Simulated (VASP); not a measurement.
Here is a VASP 6.6.1 calculation.

The input POSCAR:

```
LiPb
1.0
    3.3459000000      0.0000000000      0.0000000000
    0.0000000000      3.3459000000      0.0000000000
    0.0000000000      0.0000000000      3.6100500000
Li Pb
1 1
Direct
    0.5000000000      0.5000000000      0.5000000000
    0.0000000000      0.0000000000      0.0000000000
```

The input INCAR.step1:

```
SYSTEM = LiPb
ALGO = Normal
EDIFF = 1E-4
ENCUT = 520
GGA = PE
ISMEAR = 0
LASPH = .True.
LCHARG = .False.
LREAL = .False.
LWAVE = .True.
NBANDS = 16
NELM = 100
PREC = Accurate
SIGMA = 0.15
```

The input INCAR.step2:

```
SYSTEM = LiPb
ALGO = Normal
EDIFF = 1E-7
ENCUT = 520
ISIF = 2
ISMEAR = 0
ISTART = 1
LASPH = .True.
LCHARG = .True.
LELF = .True.
LMIXTAU = .True.
LREAL = .False.
LVHAR = .True.
LWAVE = .False.
METAGGA = R2SCAN
NBANDS = 16
NELM = 100
PREC = Accurate
SIGMA = 0.15
```

The input KPOINTS:

```
k-points
0
Gamma
  14 14 14
  0 0 0
```

Potentials or basis: VASP PAW PBE potentials, release 64 (Li_sv, Pb_d).

Launch:

```sh
$ cat potpaw_PBE.64/Li_sv/POTCAR potpaw_PBE.64/Pb_d/POTCAR > POTCAR
$ cp INCAR.step1 INCAR
$ mpirun -np 1 vasp_std > vasp.out
$ cp INCAR.step2 INCAR
$ mpirun -np 1 vasp_std > vasp.out
```

Task: Estimate the band gap on the k mesh.

Result: Zero (an odd number of electrons rules out a gap without spin polarisation).

Caveat: the cell differs from its parent crystal (strain -0.050 along x and y, +0.025 along z); spin-orbit coupling is left out, which moves the levels of the heavy elements.

The r2SCAN single point behind this (2 atoms in its input) took 7.5 min of wall time on one MPI rank of Intel Xeon Platinum 8488C (Sapphire Rapids). The host was shared with other jobs, which can slow a run.
